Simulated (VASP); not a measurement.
# HoSb: magnetic orders, part 2 of 3

Is HoSb a ferromagnet or an antiferromagnet at this level? The start is a cell from a database of measured crystal structures.

VASP 6.6.1, plane waves and PAW; the level of theory is named at each step.

Still holding for the runs below: DFT+U on an f shell has many metastable occupations, and no search among them was made.

So far. Step 2 (Magnetic order, 2 atoms, start order ferro): The largest moment at the end is 3.83 μB, and the moments of the cell sum to 3.88 μB.

## (3) Magnetic order, 4 atoms, start order antiferro q=(0,1/2,1/2)

This step: PBE, DFT+U (Ho f 6 eV), spin-polarised, from moments of both signs; plane waves and PAW (Ho, Sb) (VASP 6.6.1).

System of this step: HoSb. It takes space group Fm-3m (No. 225, cubic). Conventional cell: a = 6.130 Å, b = 6.130 Å, c = 6.130 Å, α = 90.00°, β = 90.00°, γ = 90.00°. Ho has 6 Sb at 3.06 to 3.07 Å nearest. Nearest to Sb lie 6 Ho at 3.06 Å. Farther neighbours are not listed.

INCAR reads:

```
SYSTEM = HoSb
PREC = Accurate
ENCUT = 420
EDIFF = 1E-06
NELM = 150
ISMEAR = -1
SIGMA = 0.15
LREAL = .FALSE.
ALGO = Normal
GGA = PE
NBANDS = 37
ISPIN = 2
MAGMOM = 4 -4 0 0
LDAU = .TRUE.
LDAUTYPE = 2
LDAUL = 3 -1
LDAUU = 6 0
LDAUJ = 0 0
LDAUPRINT = 1
LASPH = .TRUE.
LMAXMIX = 6
AMIX = 0.2
BMIX = 1E-04
AMIX_MAG = 0.8
BMIX_MAG = 1E-04
LORBIT = 11
LWAVE = .FALSE.
LCHARG = .TRUE.
KPAR = 4
```

POSCAR reads:

```
HoSb
1.0
    0.0000000000      3.0650000000      3.0650000000
    6.1300000000      0.0000000000      6.1300000000
    6.1300000000      3.0650000000      3.0650000000
Ho Sb
2 2
Direct
    0.0000000000      0.0000000000      0.0000000000
    0.0000000000      0.5000000000      0.0000000000
    0.5000000000      0.0000000000      0.5000000000
    0.5000000000      0.5000000000      0.5000000000
```

KPOINTS reads:

```
Automatic mesh
0
Gamma
10 5 10
0 0 0
```

The projector-augmented-wave data sets are Ho and Sb (PBE family, release 64).

Started as:

```bash
$ mpirun -np 4 vasp_std
```

The program printed:

```text
[banner, memory and clock lines left out]
running    4 mpi-ranks, on    1 nodes
 distrk:  each k-point on    1 cores,    4 groups
 distr:  one band on    1 cores,    1 groups

 POSCAR found type information on POSCAR HoSb
 POSCAR found :  2 types and       4 ions
 LDA part: xc-table for (Slater+PW92), standard interpolation
 POSCAR, INCAR and KPOINTS ok, starting setup
 FFT: planning ... GRIDC
 FFT: planning ... GRID_SOFT
 FFT: planning ... GRID
 WAVECAR not read
 entering main loop
       N       E                     dE             d eps       ncg     rms          rms(c)
DAV:   1     0.388746864633E+03    0.38875E+03   -0.15609E+04 12961   0.552E+03
DAV:   2     0.876683204363E+02   -0.30108E+03   -0.27526E+03 12369   0.671E+02
DAV:   3     0.113711468897E+01   -0.86531E+02   -0.83115E+02 11729   0.195E+02
DAV:   4    -0.103151025855E+02   -0.11452E+02   -0.11291E+02 17696   0.692E+01
DAV:   5    -0.121329338305E+02   -0.18178E+01   -0.18002E+01 17904   0.243E+01    0.475E+01
DAV:   6    -0.140875983520E+02   -0.19547E+01   -0.56933E+00 14507   0.909E+01    0.447E+01
DAV:   7    -0.143195827884E+02   -0.23198E+00   -0.40840E+00 15192   0.324E+01    0.332E+01
DAV:   8    -0.161936436904E+02   -0.18741E+01   -0.38572E+00 16170   0.362E+01    0.190E+01
DAV:   9    -0.207871970389E+02   -0.45936E+01   -0.43123E+00 14320   0.550E+01    0.141E+01
DAV:  10    -0.216530773662E+02   -0.86588E+00   -0.11661E+00 13916   0.425E+01    0.636E+00
DAV:  11    -0.219596086321E+02   -0.30653E+00   -0.73831E-01 17848   0.692E+00    0.110E+01
DAV:  12    -0.219585932361E+02    0.10154E-02   -0.12172E-01 18262   0.431E+00    0.107E+01
DAV:  13    -0.219834424865E+02   -0.24849E-01   -0.10868E-02 17936   0.879E-01    0.104E+01
DAV:  14    -0.220462882166E+02   -0.62846E-01   -0.17687E-02 13398   0.340E+00    0.114E+01
DAV:  15    -0.220928801863E+02   -0.46592E-01   -0.12779E-02 18312   0.193E+00    0.116E+01
DAV:  16    -0.221247007649E+02   -0.31821E-01   -0.56073E-03 16017   0.173E+00    0.139E+01
DAV:  17    -0.222056983180E+02   -0.80998E-01   -0.14254E-01 11732   0.958E+00    0.817E+00
DAV:  18    -0.223035905825E+02   -0.97892E-01   -0.51498E-01 13949   0.159E+01    0.519E+00
DAV:  19    -0.224986708775E+02   -0.19508E+00   -0.12295E-01 17067   0.451E+00    0.571E+00
DAV:  20    -0.224891855527E+02    0.94853E-02   -0.20425E-02 17583   0.185E+00    0.555E+00
DAV:  21    -0.225172042028E+02   -0.28019E-01   -0.18396E-02 15614   0.290E+00    0.342E+00
DAV:  22    -0.226274118496E+02   -0.11021E+00   -0.89742E-02 14588   0.755E+00    0.321E+00
DAV:  23    -0.226655245052E+02   -0.38113E-01   -0.40445E-02 17744   0.191E+00    0.483E+00
DAV:  24    -0.226649023106E+02    0.62219E-03   -0.79415E-03 18555   0.789E-01    0.505E+00
DAV:  25    -0.226619276847E+02    0.29746E-02   -0.66786E-03 14440   0.176E+00    0.550E+00
DAV:  26    -0.226698007178E+02   -0.78730E-02   -0.19680E-03 17254   0.607E-01    0.560E+00
DAV:  27    -0.226800553161E+02   -0.10255E-01   -0.48091E-03 11617   0.133E+00    0.455E+00
DAV:  28    -0.226759191529E+02    0.41362E-02   -0.34293E-03 12908   0.157E+00    0.473E+00
DAV:  29    -0.226664236167E+02    0.94955E-02   -0.25398E-02 12905   0.360E+00    0.290E+00
DAV:  30    -0.226674816308E+02   -0.10580E-02   -0.61883E-03 17446   0.698E-01    0.166E+00
[...]
DAV:  34    -0.226678847020E+02   -0.28713E-03   -0.15088E-04 13072   0.221E-01    0.203E+00
DAV:  35    -0.226689781332E+02   -0.10934E-02   -0.65639E-04 13893   0.476E-01    0.244E+00
DAV:  36    -0.226696341090E+02   -0.65598E-03   -0.26327E-04 17144   0.229E-01    0.179E+00
DAV:  37    -0.226697949335E+02   -0.16082E-03   -0.48590E-04 12967   0.581E-01    0.155E+00
DAV:  38    -0.226702566812E+02   -0.46175E-03   -0.39321E-04 18392   0.339E-01    0.730E-01
DAV:  39    -0.226701805267E+02    0.76155E-04   -0.11003E-04 17668   0.116E-01    0.668E-01
DAV:  40    -0.226700835476E+02    0.96979E-04   -0.33351E-04 13710   0.453E-01    0.636E-01
DAV:  41    -0.226699406683E+02    0.14288E-03   -0.52086E-04 17470   0.472E-01    0.120E+00
DAV:  42    -0.226699309899E+02    0.96784E-05   -0.20712E-04 18018   0.964E-02    0.124E+00
DAV:  43    -0.226699449071E+02   -0.13917E-04   -0.36650E-05 16020   0.862E-02    0.126E+00
DAV:  44    -0.226699596700E+02   -0.14763E-04   -0.62839E-06 11120   0.591E-02    0.117E+00
DAV:  45    -0.226699605436E+02   -0.87360E-06   -0.13960E-06  9507   0.119E-02
   1 F= -.22669961E+02 E0= -.22572558E+02  d E =-.194805E+00  mag=     0.0000
```

Run time: 8.1 min. Hardware: 4 MPI ranks of AMD EPYC 9R45, shared host; peak memory 2.3 GiB; 32 min of CPU time.

Parts of OUTCAR (step 3):

```text
  LATTYP: Found a simple tetragonal cell.
 ALAT       =     4.3345645687
 C/A-ratio  =     1.4142135624

 Subroutine GETGRP returns: Found 16 space group operations
 (whereof 16 operations were pure point group operations)

The static configuration has the point symmetry D_4h.

 Found     63 irreducible k-points:

   k-points           NKPTS =     63   k-points in BZ     NKDIM =     63   number of bands    NBANDS=     37

   dimension x,y,z NGX =    30 NGY =   60 NGZ =   50
   dimension x,y,z NGXF=    60 NGYF=  120 NGZF=  100

   ENCUT  =  420.0 eV  30.87 Ry    5.56 a.u.   7.24 14.49 12.55*2*pi/ulx,y,z

   NELECT =      52.0000    total number of electrons

atom =   1  type =  1  l = 3

 onsite density matrix

spin component  1

  0.9935 -0.0000 -0.0004 -0.0000 -0.0000 -0.0000  0.0000
 -0.0000  0.9933 -0.0000  0.0000 -0.0000  0.0000  0.0000
 -0.0004 -0.0000  0.9935 -0.0000 -0.0000  0.0000  0.0000
 -0.0000  0.0000 -0.0000  0.9931 -0.0000 -0.0001 -0.0000
 -0.0000 -0.0000 -0.0000 -0.0000  0.9936 -0.0000  0.0004
 -0.0000  0.0000  0.0000 -0.0001 -0.0000  0.9939 -0.0000
  0.0000  0.0000  0.0000 -0.0000  0.0004 -0.0000  0.9934

spin component  2

  0.6197 -0.0000  0.4780 -0.0000  0.0000 -0.0000  0.0000
 -0.0000  0.1370 -0.0000  0.0000 -0.0000  0.0000  0.0000
  0.4780 -0.0000  0.3726  0.0000 -0.0000 -0.0000  0.0000
 -0.0000  0.0000  0.0000  0.9899  0.0000 -0.0001  0.0000
  0.0000 -0.0000 -0.0000  0.0000  0.3727  0.0000 -0.4780
 -0.0000  0.0000 -0.0000 -0.0001  0.0000  0.0025 -0.0000
  0.0000  0.0000  0.0000  0.0000 -0.4780 -0.0000  0.6196

 occupancies and eigenvectors

  o =  0.0025  v =  0.0000  0.0000  0.0000  0.0000  0.0000  0.0000  0.0000  0.0000 -0.0000  0.0000  0.0000 -0.7906  0.0000 -0.6124      0.0000  0.0000  0.0000  0.0000  0.0000  0.0000  0.0000  0.0000  0.0000  0.0000  0.0000  0.0000  0.0000  0.0000
  o =  0.0025  v =  0.0000  0.0000  0.0000  0.0000  0.0000  0.0000  0.0000  0.6123  0.0000 -0.7907  0.0000 -0.0000  0.0000 -0.0000      0.0000  0.0000  0.0000  0.0000  0.0000  0.0000  0.0000  0.0000  0.0000  0.0000  0.0000  0.0000  0.0000  0.0000
  o =  0.0025  v =  0.0000  0.0000  0.0000  0.0000  0.0000  0.0000  0.0000  0.0000  0.0000  0.0000  0.0001  0.0000  1.0000  0.0000      0.0000  0.0000  0.0000  0.0000  0.0000  0.0000  0.0000  0.0000  0.0000  0.0000  0.0000  0.0000  0.0000  0.0000
  o =  0.1370  v =  0.0000  0.0000  0.0000  0.0000  0.0000  0.0000  0.0000  0.0000 -1.0000 -0.0000  0.0000  0.0000  0.0000  0.0000      0.0000  0.0000  0.0000  0.0000  0.0000  0.0000  0.0000  0.0000  0.0000  0.0000  0.0000  0.0000  0.0000  0.0000
  o =  0.9898  v =  0.0000  0.0000  0.0000  0.0000  0.0000  0.0000  0.0000  0.0000 -0.0000 -0.0000 -0.0000  0.6124 -0.0000 -0.7906      0.0000  0.0000  0.0000  0.0000  0.0000  0.0000  0.0000  0.0000  0.0000  0.0000  0.0000  0.0000  0.0000  0.0000
  o =  0.9899  v =  0.0000  0.0000  0.0000  0.0000  0.0000  0.0000  0.0000  0.0000  0.0000  0.0000  1.0000  0.0000 -0.0001 -0.0000      0.0000  0.0000  0.0000  0.0000  0.0000  0.0000  0.0000  0.0000  0.0000  0.0000  0.0000  0.0000  0.0000  0.0000
  o =  0.9899  v =  0.0000  0.0000  0.0000  0.0000  0.0000  0.0000  0.0000 -0.7907  0.0000 -0.6123  0.0000 -0.0000  0.0000 -0.0000      0.0000  0.0000  0.0000  0.0000  0.0000  0.0000  0.0000  0.0000  0.0000  0.0000  0.0000  0.0000  0.0000  0.0000
  o =  0.9931  v = -0.6912  0.0000 -0.7227 -0.0001 -0.0000 -0.0000  0.0000  0.0000  0.0000  0.0000  0.0000  0.0000  0.0000  0.0000      0.0000  0.0000  0.0000  0.0000  0.0000  0.0000  0.0000  0.0000  0.0000  0.0000  0.0000  0.0000  0.0000  0.0000
  o =  0.9931  v =  0.0001  0.0000  0.0001 -0.9890  0.0000 -0.1481 -0.0000  0.0000  0.0000  0.0000  0.0000  0.0000  0.0000  0.0000      0.0000  0.0000  0.0000  0.0000  0.0000  0.0000  0.0000  0.0000  0.0000  0.0000  0.0000  0.0000  0.0000  0.0000
  o =  0.9931  v =  0.0000 -0.0000  0.0000 -0.0000 -0.6124 -0.0000  0.7906  0.0000  0.0000  0.0000  0.0000  0.0000  0.0000  0.0000      0.0000  0.0000  0.0000  0.0000  0.0000  0.0000  0.0000  0.0000  0.0000  0.0000  0.0000  0.0000  0.0000  0.0000
  o =  0.9933  v =  0.0000  1.0000  0.0000  0.0000 -0.0000  0.0000  0.0000  0.0000  0.0000  0.0000  0.0000  0.0000  0.0000  0.0000      0.0000  0.0000  0.0000  0.0000  0.0000  0.0000  0.0000  0.0000  0.0000  0.0000  0.0000  0.0000  0.0000  0.0000
  o =  0.9939  v =  0.7227 -0.0000 -0.6912 -0.0000 -0.0000  0.0002 -0.0000  0.0000  0.0000  0.0000  0.0000  0.0000  0.0000  0.0000      0.0000  0.0000  0.0000  0.0000  0.0000  0.0000  0.0000  0.0000  0.0000  0.0000  0.0000  0.0000  0.0000  0.0000
  o =  0.9939  v = -0.0001 -0.0000  0.0001 -0.1481  0.0000  0.9890  0.0000  0.0000  0.0000  0.0000  0.0000  0.0000  0.0000  0.0000      0.0000  0.0000  0.0000  0.0000  0.0000  0.0000  0.0000  0.0000  0.0000  0.0000  0.0000  0.0000  0.0000  0.0000
  o =  0.9940  v =  0.0000  0.0000 -0.0000  0.0000  0.7906 -0.0000  0.6124  0.0000  0.0000  0.0000  0.0000  0.0000  0.0000  0.0000      0.0000  0.0000  0.0000  0.0000  0.0000  0.0000  0.0000  0.0000  0.0000  0.0000  0.0000  0.0000  0.0000  0.0000

atom =   2  type =  1  l = 3

 onsite density matrix

spin component  1

  0.6197 -0.0000  0.4780 -0.0000  0.0000 -0.0000  0.0000
 -0.0000  0.1370 -0.0000  0.0000 -0.0000  0.0000  0.0000
  0.4780 -0.0000  0.3726  0.0000  0.0000 -0.0000  0.0000
 -0.0000  0.0000  0.0000  0.9899  0.0000 -0.0001  0.0000
[...]
o =  0.9899  v = -0.0000 -0.0000  0.0000  1.0000 -0.0000 -0.0001  0.0000  0.0000  0.0000  0.0000  0.0000  0.0000  0.0000  0.0000      0.0000  0.0000  0.0000  0.0000  0.0000  0.0000  0.0000  0.0000  0.0000  0.0000  0.0000  0.0000  0.0000  0.0000
  o =  0.9899  v =  0.7907  0.0000  0.6123 -0.0000  0.0000 -0.0000  0.0000  0.0000  0.0000  0.0000  0.0000  0.0000  0.0000  0.0000      0.0000  0.0000  0.0000  0.0000  0.0000  0.0000  0.0000  0.0000  0.0000  0.0000  0.0000  0.0000  0.0000  0.0000
  o =  0.9931  v =  0.0000  0.0000  0.0000  0.0000  0.0000  0.0000  0.0000 -0.0000  0.0000 -0.0000 -0.9890 -0.0000 -0.1481  0.0000      0.0000  0.0000  0.0000  0.0000  0.0000  0.0000  0.0000  0.0000  0.0000  0.0000  0.0000  0.0000  0.0000  0.0000
  o =  0.9931  v =  0.0000  0.0000  0.0000  0.0000  0.0000  0.0000  0.0000  0.6912  0.0000  0.7227 -0.0001  0.0000 -0.0000 -0.0000      0.0000  0.0000  0.0000  0.0000  0.0000  0.0000  0.0000  0.0000  0.0000  0.0000  0.0000  0.0000  0.0000  0.0000
  o =  0.9931  v =  0.0000  0.0000  0.0000  0.0000  0.0000  0.0000  0.0000  0.0000 -0.0000  0.0000  0.0000 -0.6124  0.0000  0.7906      0.0000  0.0000  0.0000  0.0000  0.0000  0.0000  0.0000  0.0000  0.0000  0.0000  0.0000  0.0000  0.0000  0.0000
  o =  0.9933  v =  0.0000  0.0000  0.0000  0.0000  0.0000  0.0000  0.0000 -0.0000  1.0000 -0.0000  0.0000 -0.0000  0.0000  0.0000      0.0000  0.0000  0.0000  0.0000  0.0000  0.0000  0.0000  0.0000  0.0000  0.0000  0.0000  0.0000  0.0000  0.0000
  o =  0.9939  v =  0.0000  0.0000  0.0000  0.0000  0.0000  0.0000  0.0000  0.7227  0.0000 -0.6912  0.0000  0.0000 -0.0000  0.0000      0.0000  0.0000  0.0000  0.0000  0.0000  0.0000  0.0000  0.0000  0.0000  0.0000  0.0000  0.0000  0.0000  0.0000
  o =  0.9939  v =  0.0000  0.0000  0.0000  0.0000  0.0000  0.0000  0.0000  0.0000 -0.0000 -0.0000 -0.1481  0.0000  0.9890  0.0000      0.0000  0.0000  0.0000  0.0000  0.0000  0.0000  0.0000  0.0000  0.0000  0.0000  0.0000  0.0000  0.0000  0.0000
  o =  0.9940  v =  0.0000  0.0000  0.0000  0.0000  0.0000  0.0000  0.0000 -0.0000  0.0000  0.0000 -0.0000  0.7906 -0.0000  0.6124      0.0000  0.0000  0.0000  0.0000  0.0000  0.0000  0.0000  0.0000  0.0000  0.0000  0.0000  0.0000  0.0000  0.0000

 E-fermi :   4.7131

 spin component 1
 k-point     1 :       0.0000    0.0000    0.0000
  band No.  band energies     occupation
    ...
     20       0.2104      1.00000
     21       2.1002      1.00000
     22       4.3117      0.93558
     23       4.3117      0.93558
     24       4.5710      0.72057
     25       4.9673      0.15510
     26       5.8873      0.00040
     27       5.8874      0.00040
     28       5.8874      0.00040
     29       6.2811      0.00003
    ...

 k-point     2 :       0.1000    0.0000    0.0000
  band No.  band energies     occupation
    ...
     19       0.2053      1.00000
     20       0.2126      1.00000
     21       2.0725      1.00000
     22       3.5821      0.99947
     23       4.1713      0.97371
     24       4.7689      0.40806
     25       4.9723      0.15079
     26       5.1548      0.04999
     27       5.2028      0.03680
     28       5.2115      0.03480
    ...

 k-point     3 :       0.2000    0.0000    0.0000
  band No.  band energies     occupation
    ...
     22       2.9668      0.99999
     23       3.3253      0.99990
     24       3.8554      0.99672
     25       4.3818      0.90101
     26       4.3821      0.90085
     27       4.9710      0.15193
     28       5.8678      0.00045
     29       6.7164      0.00000
     30       6.7399      0.00000
     31       6.8505      0.00000
    ...

 k-point     4 :       0.3000    0.0000    0.0000
  band No.  band energies     occupation
    ...
     22       2.0018      1.00000
     23       2.9390      0.99999
     24       3.5311      0.99962
     25       3.7527      0.99834
     26       3.7528      0.99834
     27       4.9769      0.14691
     28       6.5971      0.00000
     29       6.7806      0.00000
     30       6.8426      0.00000
     31       6.9268      0.00000
    ...

  Total        1.6287118      1.6127460      1.6127460     -0.0000000      0.0000000     -0.0000000
  in kB       22.6570517     22.4349517     22.4349517     -0.0000000      0.0000000     -0.0000000
  external PRESSURE =      22.5089850 kB  Pullay stress =       0.0000000 kB

  energy-cutoff  :      420.00
  volume of cell :      115.17
      direct lattice vectors                 reciprocal lattice vectors
     0.000000000  3.065000000  3.065000000    -0.163132137  0.163132137  0.163132137
     6.130000000  0.000000000  6.130000000     0.000000000 -0.163132137  0.163132137
     6.130000000  3.065000000  3.065000000     0.163132137  0.163132137 -0.163132137

 POSITION                                       TOTAL-FORCE (eV/Angst)
 -----------------------------------------------------------------------------------
      0.00000      0.00000      0.00000        -0.000000      0.000000     -0.000000
      3.06500      0.00000      3.06500        -0.000000     -0.000000     -0.000000
      3.06500      3.06500      3.06500         0.000000     -0.000000     -0.000000
      6.13000      3.06500      6.13000         0.000000     -0.000000      0.000000
 -----------------------------------------------------------------------------------
    total drift:                                0.000000      0.000000      0.000000

  FREE ENERGIE OF THE ION-ELECTRON SYSTEM (eV)
  ---------------------------------------------------
  free  energy   TOTEN  =       -22.6699605436 eV

  energy  without entropy=      -22.4751555940  energy(sigma->0) =      -22.57255807

 total charge
# of ion       s       p       d       f       tot
--------------------------------------------------
    1        2.065   5.737   0.525  10.062  18.390
    2        2.065   5.737   0.525  10.062  18.390
    3        1.118   1.454   0.014   0.000   2.587
    4        1.118   1.454   0.014   0.000   2.587
--------------------------------------------------
tot          6.367  14.383   1.079  20.125  41.953

 magnetization (x)
# of ion       s       p       d       f       tot
--------------------------------------------------
    1        0.003  -0.029   0.030   3.838   3.842
    2       -0.003   0.029  -0.030  -3.838  -3.842
    3        0.001   0.007  -0.000   0.000   0.008
    4       -0.001  -0.007   0.000   0.000  -0.008
--------------------------------------------------
tot          0.000   0.000   0.000   0.000   0.000

[... 6 further parts left out ...]
```

The magnetic state follows from one typed start and may not be the lowest.

This step gave:

* electronic cycles: 45
* electrons: 52
* free energy (TOTEN): -22.67 eV
* energy at zero smearing: -22.57 eV
* Fermi energy: 4.713 eV

Spin moment in the PAW sphere by atom:

```
atom  spin moment in the PAW sphere (μB)
 Ho1                                3.84
 Ho2                               -3.84
 Sb3                                0.01
 Sb4                               -0.01
```

Spin density in the ac plane of the conventional cell at fractional y = 0.000, with atoms of Ho and Sb within 0.2 Å of it.

Ten even steps from '0' (-6.7 e/Å³) to '9' (6.5 e/Å³), each cell a mean:
```
86555555555555558
55555555555555555
55555555555555555
55555555555555555
55555555555555555
55555555555555555
55555554444555555
55555543124555555
55555542014555555
55555543234555555
55555554445555555
55555555555555555
55555555555555555
55555555555555555
55555555555555555
76555555555555556
97555555555555558
```
Columns run along a (6.1 Å), rows up along c (6.1 Å), edges of the conventional cell, whose origin can differ from the input's. Atoms in or near the plane, at fractional coordinates: Ho at (0.00, 0.00), Ho at (0.50, 0.50), Sb at (0.50, 0.00), Sb at (0.00, 0.50).

Valence density in the ac plane of the conventional cell at fractional y = 0.000, with atoms of Ho and Sb within 0.2 Å of it. It is the smooth field of the valence electrons, not physical close to the nuclei.

Values in e/Å³, 9 rows by 16 columns, each cell a mean:
```
11  5  1  0  0  0  0  0  0  0  0  0  0  0  3  9
 1  0  0  0  0  0  0  0  0  0  0  0  0  0  0  1
 0  0  0  0  0  0  0  0  0  0  0  0  0  0  0  0
 0  0  0  0  0  0  2  5  7  3  1  0  0  0  0  0
 0  0  0  0  0  1  5 14 17  9  2  0  0  0  0  0
 0  0  0  0  0  0  1  3  4  2  0  0  0  0  0  0
 0  0  0  0  0  0  0  0  0  0  0  0  0  0  0  0
 2  1  0  0  0  0  0  0  0  0  0  0  0  0  0  1
15  7  1  0  0  0  0  0  0  0  0  0  0  1  4 12
```
Columns run along a (6.1 Å), rows up along c (6.1 Å), edges of the conventional cell, whose origin can differ from the input's. Atoms in or near the plane, at fractional coordinates: Ho at (0.00, 0.00), Ho at (0.50, 0.50), Sb at (0.50, 0.00), Sb at (0.00, 0.50).

The largest moment at the end is 3.84 μB, and the moments of the cell sum to 0.00 μB.

(Continued in part 3 of 3.)

[Lines on the potential files, build, host, timing and source positions are cut from VASP's logs without a mark.]

[Logs are printed without paths, hosts, clocks, repeated set-up lines and the standing remarks that a program may print on its own settings, such as how far it seeks lower states.]

[Hosts, paths, dates, database ids (printed as entryN), source tags and the programs' standing remarks are cut or masked in the printed files.]

[Runs that stopped without an error message from VASP are left out.]

[In band tables of VASP the shares of atoms and orbitals are scaled to a sum of 1 inside the atoms' spheres.]
